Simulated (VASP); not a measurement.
# Si4N5 (a cell with a defect) in VASP: notebook

Si4N5 (a cell with a defect) is run at these levels: PBE, LDA; tasks: single point.

All numbers are computed with VASP 6.6.1; they aren't measurements. Logs are shortened: lines on timing, memory, paths and dates and some standing lists are left out, and cuts for length are marked.

## Step 1: The cell of the first run

The cell holds a defect, 27 atoms: a = 7.663 Å, b = 7.663 Å, c = 5.852 Å, α = 90.00°, β = 90.00°, γ = 120.00°.

## Step 2: Single point, PBE

Input file INCAR:

```
SYSTEM = Si4N5
  ALGO = Normal
  EDIFF = 1E-6
  ENCUT = 520
  GGA = PE
  GGA_COMPAT = .FALSE.
  ISIF = 2
  ISMEAR = -1
  LASPH = .TRUE.
  LCHARG = .TRUE.
  LELF = .TRUE.
  LREAL = .FALSE.
  LVHAR = .TRUE.
  LWAVE = .FALSE.
  NBANDS = 80
  NELECT = 124.0
  NELM = 120
  PREC = Accurate
  SIGMA = 0.01
```

Input file KPOINTS:

```
k-points
0
G
  1 1 1
  0 0 0
```

Input file POSCAR:

```
Si4N5
1.0
    7.6633883346      0.0000000000      0.0000000000
   -3.8316941673      6.6366889768      0.0000000000
    0.0000000000      0.0000000000      5.8522779955
Si N
12 15
Direct
    0.2305253607      0.8151637376      0.3723096851
    0.4049722285      0.2253400441      0.1260501284
    0.8246788381      0.6001797787      0.1275048319
    0.1769383730      0.3999708547      0.3796473954
    0.6035238478      0.7833469175      0.3797096467
    0.7720974088      0.1792828157      0.1255696630
    0.2311933016      0.8158942333      0.8792722633
    0.4040371376      0.2013023152      0.6245866029
    0.8372605839      0.5837615006      0.6285135351
    0.1776108917      0.4003148669      0.8670735137
    0.6035899010      0.7837315330      0.8690026246
    0.7303803258      0.2161406611      0.6253477671
    0.3399707851      0.6636100819      0.3715121907
    0.6675662064      0.3387550886      0.1292510145
    0.9709878696      0.6662772860      0.3684476172
    0.3019080103      0.9651276932      0.1262351749
    0.6835732313      0.7220841994      0.1243417099
    0.3317702296      0.2909350031      0.3787344451
    0.0364260848      0.3269624854      0.1230723621
    0.6933970976      0.0442916167      0.3804113344
    0.3401519536      0.6640065301      0.8723090139
    0.9718706577      0.6691230028      0.8871804794
    0.2630980966      0.9409189330      0.6261554338
    0.6843870941      0.7072260543      0.6249763688
    0.3341631612      0.2920789037      0.8717563547
    0.0304976714      0.3294297066      0.6232996244
    0.6919966485      0.0450614073      0.8705420789
```

Potentials or basis: VASP PAW PBE potentials, release 64 (Si, N).

The run is started by

```console
> cat potpaw_PBE.64/Si/POTCAR potpaw_PBE.64/N/POTCAR > POTCAR
> mpirun -np 1 vasp_gam > vasp.out
```

OUTCAR:

```text
SYSTEM = Si4N5
   EDIFF = 1E-6
   ENCUT = 520
   GGA = PE
   ISIF = 2
   ISMEAR = -1
   LASPH = .TRUE.
   LREAL = .FALSE.
   NELECT = 124.0
   NELM = 120
   PREC = Accurate

 ion  position               nearest neighbor table
   1  0.231  0.815  0.372-  23 1.72  15 1.73  13 1.74  16 1.75   7 2.89   8 2.96   7 2.97   5 2.99
                             4 3.00   9 3.02   3 3.05   2 3.09
   2  0.405  0.225  0.126-  16 1.74  18 1.74  25 1.75  14 1.75   8 2.92   8 2.94   6 3.01   3 3.06
                             4 3.06  10 3.08   7 3.09   1 3.09
   3  0.825  0.600  0.128-  22 1.71  15 1.71  14 1.75  17 1.75   9 2.93   9 2.94   6 3.04   1 3.05
                             2 3.06   7 3.07   5 3.07  11 3.09
   4  0.177  0.400  0.380-  26 1.73  18 1.76  13 1.77  19 1.77  10 2.85   1 3.00  10 3.00   2 3.06
                             6 3.07   5 3.12
   5  0.604  0.783  0.380-  13 1.75  20 1.76  17 1.77  24 1.77  11 2.86   1 2.99  11 2.99   6 3.03
                             3 3.07   4 3.12
   6  0.772  0.179  0.126-  27 1.74  20 1.74  19 1.76  14 1.76  12 2.97  12 2.97   2 3.01   5 3.03
                            11 3.03   3 3.04   4 3.07  10 3.09
   7  0.231  0.816  0.879-  23 1.71  22 1.73  21 1.74  16 1.75   1 2.89   8 2.96   1 2.97  11 2.99
                            10 3.00   9 3.01   3 3.07   2 3.09
   8  0.404  0.201  0.625-  23 1.73  18 1.80  25 1.80  12 2.45   2 2.92   2 2.94   1 2.96   7 2.96
                             9 3.14
   9  0.837  0.584  0.629-  22 1.76  15 1.77  24 1.84  12 2.51   3 2.93   3 2.94   7 3.01   1 3.02
                             8 3.14
  10  0.178  0.400  0.867-  26 1.73  21 1.77  19 1.77  25 1.77   4 2.85   4 3.00   7 3.00   2 3.08
                             6 3.09  11 3.11
  11  0.604  0.784  0.869-  21 1.75  27 1.76  17 1.77  24 1.77   5 2.86   7 2.99   5 2.99   6 3.03
                             3 3.09  10 3.11
  12  0.730  0.216  0.625-  27 1.87  20 1.87  26 2.01   8 2.45   9 2.51   6 2.97   6 2.97
  13  0.340  0.664  0.372-   1 1.74   5 1.75   4 1.77
  14  0.668  0.339  0.129-   3 1.75   2 1.75   6 1.76
  15  0.971  0.666  0.368-   3 1.71   1 1.73   9 1.77
  16  0.302  0.965  0.126-   2 1.74   1 1.75   7 1.75
  17  0.684  0.722  0.124-   3 1.75   5 1.77  11 1.77
  18  0.332  0.291  0.379-   2 1.74   4 1.76   8 1.80
  19  0.036  0.327  0.123-   6 1.76  10 1.77   4 1.77
  20  0.693  0.044  0.380-   6 1.74   5 1.76  12 1.87
  21  0.340  0.664  0.872-   7 1.74  11 1.75  10 1.77
  22  0.972  0.669  0.887-   3 1.71   7 1.73   9 1.76
  23  0.263  0.941  0.626-   7 1.71   1 1.72   8 1.73
  24  0.684  0.707  0.625-  11 1.77   5 1.77   9 1.84
  25  0.334  0.292  0.872-   2 1.75  10 1.77   8 1.80
  26  0.030  0.329  0.623-   4 1.73  10 1.73  12 2.01
  27  0.692  0.045  0.871-   6 1.74  11 1.76  12 1.87

  LATTYP: Found a hexagonal cell.
 ALAT       =     7.6633883346
 C/A-ratio  =     0.7636671587

  Lattice vectors:

 A1 = (   7.6633883346,   0.0000000000,   0.0000000000)
 A2 = (  -3.8316941673,   6.6366889768,   0.0000000000)
 A3 = (   0.0000000000,   0.0000000000,   5.8522779955)

Analysis of symmetry for initial positions (statically):
=====================================================================
 Subroutine PRICEL returns:
 Original cell was already a primitive cell.

 Routine SETGRP: Setting up the symmetry group for a
 hexagonal supercell.

 Subroutine GETGRP returns: Found  1 space group operations
 (whereof  1 operations were pure point group operations)
 out of a pool of 24 trial point group operations.

The static configuration has the point symmetry C_1 .

Analysis of symmetry for dynamics (positions and initial velocities):
=====================================================================
 Subroutine PRICEL returns:
 Original cell was already a primitive cell.

 Routine SETGRP: Setting up the symmetry group for a
 hexagonal supercell.

 Subroutine GETGRP returns: Found  1 space group operations
 (whereof  1 operations were pure point group operations)
 out of a pool of 24 trial point group operations.

The dynamic configuration has the point symmetry C_1 .

 Subroutine INISYM returns: Found  1 space group operations
 (whereof  1 operations are pure point group operations),
 and found     1 'primitive' translations

----------------------------------------------------------------------------------------

                                     Primitive cell

  volume of cell :     297.6441

  direct lattice vectors                    reciprocal lattice vectors
     7.663388335  0.000000000  0.000000000     0.130490581  0.075338772  0.000000000
    -3.831694167  6.636688977  0.000000000     0.000000000  0.150677545  0.000000000
     0.000000000  0.000000000  5.852277995     0.000000000  0.000000000  0.170873633

  length of vectors
     7.663388335  7.663388335  5.852277995     0.150677545  0.150677545  0.170873633

  position of ions in fractional coordinates (direct lattice)
[... 58 lines left out ...]
   NGXF,Y,Z  is equivalent  to a cutoff of  26.03, 26.03, 27.27 a.u.
 SYSTEM =  Si4N5
   PREC   = accura    normal or accurate (medium, high low for compatibility)
   ISTART =      0    job   : 0-new  1-cont  2-samecut
   ICHARG =      2    charge: 1-file 2-atom 10-const
   ISPIN  =      1    spin polarized calculation?
   LNONCOLLINEAR =      F non collinear calculations
   LSORBIT =      F    spin-orbit coupling
   LASPH  =      T    aspherical Exc in radial PAW
   ENCUT  =  520.0 eV  38.22 Ry    6.18 a.u.  14.25 14.25 10.88*2*pi/ulx,y,z
   NELM   =    120;   NELMIN=  2; NELMDL= -5     # of ELM steps
   EDIFF  = 0.1E-05   stopping-criterion for ELM
   LREAL  =      F    real-space projection
   EDIFFG = 0.1E-04   stopping-criterion for IOM
   NSW    =      0    number of steps for IOM
   IBRION =     -1    ionic relax: 0-MD 1-quasi-New 2-CG
   NFREE  =      0    steps in history (QN), initial steepest desc. (CG)
   ISIF   =      2    stress and relaxation
   ISYM   =      2    0-nonsym 1-usesym 2-fastsym
   POTIM  = 0.5000    time-step for ionic-motion
   TEBEG  =    0.0;   TEEND  =   0.0 temperature during run
   PSTRESS=    0.0 pullay stress
   NELECT =     124.0000    total number of electrons
   NUPDOWN=      -1.0000    fix difference up-down
   EMIN   =  10.00;   EMAX   =-10.00  energy-range for DOS
   EFERMI =   0.00;   METHOD = LEGACY
   ISMEAR =    -1;   SIGMA  =   0.01  broadening in eV -4-tet -1-fermi 0-gaus
   EFERMI_NEDOS =   21; number of points for ismear=-14 and -15
   IALGO  =     38    algorithm
   IMIX   =      4    mixing-type and parameters
     AMIX     =   0.40;   BMIX     =  1.00
     AMIX_MAG =   1.60;   BMIX_MAG =  1.00
  volume/ion in A,a.u.               =      11.02        74.39
  Fermi-wavevector in a.u.,A,eV,Ry     =   1.222690  2.310549 20.340308  1.494970
  Thomas-Fermi vector in A             =   2.357828
   LORBIT       =      0    0 simple, 1 ext, 2 COOP (PROOUT), +10 PAW based schemes
   GGA     = PE    functional components
   LHFCALC =     F    Hartree Fock is set to
   AEXX    =    0.0000 exact exchange contribution
   IVDW    =     0    specifies the selected vdW correction
   LEPSILON=     F    determine dielectric tensor
   LRPA    =     F    only Hartree local field effects (RPA)
 non-spin polarized calculation
  energy-cutoff  :      520.00
  volume of cell :      297.64
 maximum number of plane-waves:      3980
 NGX is ok and might be reduce to    60
   NGX = 29   NGY = 29   NGZ = 21

 number of electron     123.9999999 magnetization

 Free energy of the ion-electron system (eV)
  ---------------------------------------------------
  ext. energy  EPLUGINS =         0.00000000
  ---------------------------------------------------
  free energy    TOTEN  =      -203.45277328 eV

  energy without entropy =     -203.45277328  energy(sigma->0) =     -203.45277328

 E-fermi :   8.2687     XC(G=0): -10.6411

 val. band max:        7.9703566276   @ k =   0.0000   0.0000   0.0000
 cond. band min:       9.8080064639   @ k =   0.0000   0.0000   0.0000
 fundamental gap:      1.8376498363
 Fermi energy:         8.2686883475

 k-point     1 :       0.0000    0.0000    0.0000
  band No.  band energies     occupation
      1     -11.5320      2.00000
      2     -10.1445      2.00000
      3     -10.1164      2.00000
      4      -9.6922      2.00000
      5      -9.3330      2.00000
      6      -9.2899      2.00000
[... 66 lines left out ...]
     73      11.5573      0.00000
     74      11.6161      0.00000
 [bands above 74 left out]

------------------------ aborting loop because EDIFF is reached ----------------------------------------

  FORCE on cell =-STRESS in cart. coord.  units (eV):
  Direction    XX          YY          ZZ          XY          YZ          ZX
  --------------------------------------------------------------------------------------
  -------------------------------------------------------------------------------------
  Total       -0.8357985      5.8305606     19.4327875     11.3423831      0.1808500     -0.2323587
  in kB       -4.4989889     31.3851095    104.6040351     61.0544959      0.9734911     -1.2507549
  external PRESSURE =      43.8300519 kB  Pullay stress =       0.0000000 kB

 VOLUME and BASIS-vectors are now :
 -----------------------------------------------------------------------------
  energy-cutoff  :      520.00
  volume of cell :      297.64
      direct lattice vectors                 reciprocal lattice vectors
     7.663388335  0.000000000  0.000000000     0.130490581  0.075338772  0.000000000
    -3.831694167  6.636688977  0.000000000     0.000000000  0.150677545  0.000000000
     0.000000000  0.000000000  5.852277995     0.000000000  0.000000000  0.170873633

 POSITION                                       TOTAL-FORCE (eV/Angst)
 -----------------------------------------------------------------------------------
     -1.35685      5.40999      2.17886        -0.334374      0.111393      0.181205
      2.24003      1.49551      0.73768        -0.514591     -0.007023     -0.071209
      4.02013      3.98321      0.74619         0.506643      0.418545     -0.010087
     -0.17662      2.65448      2.22180        -0.246965     -0.142680      0.006674
      1.62349      5.19883      2.22217         0.362066     -0.323998     -0.001444
      5.22993      1.18984      0.73487         0.289027     -0.301150     -0.007137
[... 19 lines left out ...]
     -1.02856      2.18632      3.64772         0.352575      0.201756      0.117323
      5.13038      0.29906      5.09465        -0.050438      0.609115     -0.048368
 -----------------------------------------------------------------------------------
    total drift:                               -0.000018     -0.000387      0.000131

  FREE ENERGIE OF THE ION-ELECTRON SYSTEM (eV)
  ---------------------------------------------------
  free  energy   TOTEN  =      -203.4527732800 eV

  energy  without entropy=     -203.4527732800  energy(sigma->0) =     -203.45277328
```

Run time: 48 s. Hardware: 1 thread of Intel Xeon 6975P-C (Granite Rapids), shared host; peak memory 0.38 GiB.

What came out:

```
Free energy   : -203.4528 eV
Largest force : 0.998 eV/Å
```

Forces in eV/Å, atoms in the order of the input:
```
Si  -0.334  0.111  0.181
Si  -0.515 -0.007 -0.071
Si   0.507  0.419 -0.010
Si  -0.247 -0.143  0.007
Si   0.362 -0.324 -0.001
Si   0.289 -0.301 -0.007
Si  -0.324  0.119 -0.092
Si  -0.356  0.589  0.057
Si   0.017  0.263 -0.120
Si  -0.219 -0.209 -0.016
Si   0.355 -0.317  0.039
Si   0.169 -0.143 -0.011
N    0.015 -0.042  0.124
N   -0.005 -0.148 -0.078
N   -0.194 -0.013 -0.023
N    0.183 -0.210 -0.036
N   -0.411  0.384  0.078
N    0.381 -0.286 -0.119
N    0.350  0.019  0.058
N   -0.061  0.655 -0.016
N    0.022 -0.050  0.083
N   -0.215 -0.154 -0.062
N   -0.088 -0.987 -0.112
N   -0.304  0.244 -0.003
N    0.321 -0.280  0.081
N    0.353  0.202  0.117
N   -0.050  0.609 -0.048
```

Caveat: the k points lie up to 1.07 Å⁻¹ apart; the cell carries a net charge on a neutralising background, which shifts energy and pressure; the cell is charged against a uniform background, so pressure and absolute levels hang on convention.

## Step 3: Single point, PBE

Input file INCAR:

```
ALGO = Normal
EDIFF = 1E-6
ENCUT = 520
GGA = PE
GGA_COMPAT = False
ISIF = 2
ISMEAR = 0
LASPH = True
LCHARG = False
LREAL = False
LWAVE = False
NBANDS = 80
NELECT = 124.0
NELM = 120
PREC = Accurate
SIGMA = 0.01
```

Input file KPOINTS:

```
Automatic mesh
0
Gamma
  1 1 1
  0.25 0.25 0.25
```

Changes to POSCAR since step 2:

```diff
@@ -2,5 +2,5 @@
 1.0
-    7.6633883346      0.0000000000      0.0000000000
-   -3.8316941673      6.6366889768      0.0000000000
-    0.0000000000      0.0000000000      5.8522779955
+    7.6633883341      0.0000000029      0.0000000000
+   -3.8316941696      6.6366889750      0.0000000000
+    0.0000000000      0.0000000000      5.8522780000
 Si N
```

Potentials or basis: VASP PAW PBE potentials, release 64 (Si, N).

The run is started by

```console
> cat potpaw_PBE.64/Si/POTCAR potpaw_PBE.64/N/POTCAR > POTCAR
> mpirun -np 1 vasp_std > vasp.out
```

Wall time 2.6 min (1 thread of Intel Xeon 6975P-C (Granite Rapids), shared host); peak memory 0.45 GiB.

It converged, with:

| Quantity | Value |
| --- | --- |
| Free energy | -207.2157 eV |
| Largest force | 0.184 eV/Å |

Forces in eV/Å, atoms in the order of the input:
```
Si  -0.104 -0.093  0.087
Si  -0.030  0.047 -0.040
Si  -0.006 -0.027 -0.012
Si  -0.023  0.074  0.015
Si   0.048 -0.060  0.017
Si   0.083  0.079  0.006
Si  -0.099 -0.101  0.001
Si  -0.029  0.052  0.019
Si   0.037  0.066 -0.078
Si   0.014  0.008 -0.021
Si   0.037 -0.037  0.024
Si   0.055 -0.013 -0.017
N   -0.046  0.006  0.080
N    0.065  0.039 -0.091
N    0.114  0.139  0.013
N    0.045 -0.036 -0.023
N   -0.023 -0.005  0.074
N    0.062 -0.004 -0.060
N   -0.100 -0.116  0.059
N   -0.045  0.085 -0.151
N   -0.044 -0.009  0.105
N    0.121  0.008 -0.110
N    0.039 -0.150 -0.099
N   -0.067  0.016 -0.011
N   -0.024 -0.012  0.024
N   -0.069  0.024  0.094
N   -0.010  0.022  0.094
```

Levels at points of the mesh, in eV from the Fermi level:
```tsv
k point	band 59	band 60	band 61	band 62	band 63	band 64	band 65	band 66
(0.25, 0.25, 0.25)	-2.46	-2.34	-2.11	-0.12	1.88	2.12	3.28	3.48
```

Caveat: the k points lie up to 1.07 Å⁻¹ apart; the cell carries a net charge on a neutralising background, which shifts energy and pressure; the cell is charged against a uniform background, so pressure and absolute levels hang on convention.

## Step 4: Single point, LDA

Input file INCAR:

```
SYSTEM = Si4N5
PREC = Accurate ; ENCUT = 520
EDIFF = 1E-6 ; ISMEAR = -1
SIGMA = 0.01 ; LREAL = .False.
LASPH = .True. ; NELM = 120
ALGO = Normal ; ISIF = 2
LWAVE = .False. ; LCHARG = .True.
LELF = .True. ; LVHAR = .True.
NBANDS = 80 ; NELECT = 124.0
GGA_COMPAT = .False.
```

KPOINTS is that of step 3.

Changes to POSCAR since step 3:

```diff
@@ -2,5 +2,5 @@
 1.0
-    7.6633883341      0.0000000029      0.0000000000
-   -3.8316941696      6.6366889750      0.0000000000
-    0.0000000000      0.0000000000      5.8522780000
+    7.6633883346      0.0000000000      0.0000000000
+   -3.8316941673      6.6366889768      0.0000000000
+    0.0000000000      0.0000000000      5.8522779955
 Si N
```

Potentials or basis: VASP PAW LDA potentials, release 64 (Si, N).

The run is started by

```console
> cat potpaw_LDA.64/Si/POTCAR potpaw_LDA.64/N/POTCAR > POTCAR
> mpirun -np 1 vasp_std > vasp.out
```

It took 2.4 min on 1 thread of Intel Xeon 6975P-C (Granite Rapids), shared host; peak memory 0.36 GiB.

The run converged. Its results:

```
Free energy   : -229.8011 eV
Largest force : 0.308 eV/Å
```

Forces on the atoms (eV/Å):
```
Si  -0.128 -0.118  0.101
Si  -0.009  0.043 -0.036
Si   0.009 -0.025 -0.011
Si  -0.012  0.091  0.016
Si   0.013 -0.067  0.006
Si   0.067  0.092  0.007
Si  -0.125 -0.125 -0.020
Si  -0.206 -0.035  0.019
Si   0.041  0.276 -0.079
Si   0.023  0.029 -0.021
Si   0.002 -0.048  0.032
Si   0.248 -0.182 -0.017
N   -0.071  0.025  0.093
N    0.070  0.017 -0.095
N    0.131  0.117  0.006
N    0.071 -0.053 -0.022
N   -0.055 -0.045  0.075
N    0.075 -0.016 -0.092
N   -0.114 -0.076  0.060
N   -0.084  0.091 -0.211
N   -0.066  0.010  0.101
N    0.140 -0.020 -0.105
N    0.170 -0.175 -0.096
N   -0.136  0.023 -0.008
N   -0.013 -0.028  0.054
N    0.006  0.165  0.092
N   -0.045  0.031  0.152
```

Levels at points of the mesh, in eV from the Fermi level:
| k point | band 58 | band 59 | band 60 | band 61 | band 62 | band 63 | band 64 | band 65 | band 66 | band 67 |
| --- | --- | --- | --- | --- | --- | --- | --- | --- | --- | --- |
| (0.25, 0.25, 0.25) | -2.84 | -2.66 | -2.55 | -2.32 | -0.31 | 1.60 | 1.85 | 2.95 | 3.13 | 3.23 |

Caveat: the k points lie up to 1.07 Å⁻¹ apart; the cell carries a net charge on a neutralising background, which shifts energy and pressure; the cell is charged against a uniform background, so pressure and absolute levels hang on convention.

## Step 5: Single point, PBE

Input file INCAR:

```
  ALGO = Normal
  EDIFF = 1E-6
  ENCUT = 520
  GGA = PE
  GGA_COMPAT = False
  ISIF = 2
  ISMEAR = 0
  LASPH = True
  LCHARG = False
  LREAL = False
  LWAVE = False
  NBANDS = 80
  NELECT = 124.0
  NELM = 120
  PREC = Accurate
  SIGMA = 0.01
```

KPOINTS is that of step 4.

POSCAR is that of step 4.

Potentials or basis: VASP PAW PBE potentials, release 64 (Si, N).

The run is started by

```console
> cat potpaw_PBE.64/Si/POTCAR potpaw_PBE.64/N/POTCAR > POTCAR
> mpirun -np 1 vasp_std > vasp.out
```

Wall time 3.4 min (1 thread of Intel Xeon 6975P-C (Granite Rapids), shared host); peak memory 0.44 GiB.

It converged, with:

* Free energy: -207.2157 eV
* Largest force: 0.184 eV/Å

Forces on the atoms (eV/Å):
```
Si  -0.104 -0.093  0.087
Si  -0.030  0.047 -0.040
Si  -0.006 -0.027 -0.012
Si  -0.023  0.074  0.015
Si   0.048 -0.060  0.017
Si   0.083  0.079  0.006
Si  -0.099 -0.101  0.001
Si  -0.029  0.052  0.019
Si   0.037  0.066 -0.078
Si   0.014  0.008 -0.021
Si   0.037 -0.037  0.024
Si   0.055 -0.013 -0.017
N   -0.046  0.006  0.080
N    0.065  0.039 -0.091
N    0.114  0.139  0.013
N    0.045 -0.036 -0.023
N   -0.023 -0.005  0.074
N    0.062 -0.004 -0.060
N   -0.100 -0.116  0.059
N   -0.045  0.085 -0.151
N   -0.044 -0.009  0.105
N    0.121  0.008 -0.110
N    0.039 -0.150 -0.099
N   -0.067  0.016 -0.011
N   -0.024 -0.012  0.024
N   -0.069  0.024  0.094
N   -0.010  0.022  0.094
```

Levels at points of the mesh, in eV from the Fermi level:
```csv
k point,band 58,band 59,band 60,band 61,band 62,band 63,band 64,band 65,band 66,band 67
"(0.25, 0.25, 0.25)",-2.63,-2.46,-2.34,-2.11,-0.12,1.88,2.12,3.28,3.48,3.58
```

Caveat: the k points lie up to 1.07 Å⁻¹ apart; the cell carries a net charge on a neutralising background, which shifts energy and pressure; the cell is charged against a uniform background, so pressure and absolute levels hang on convention.
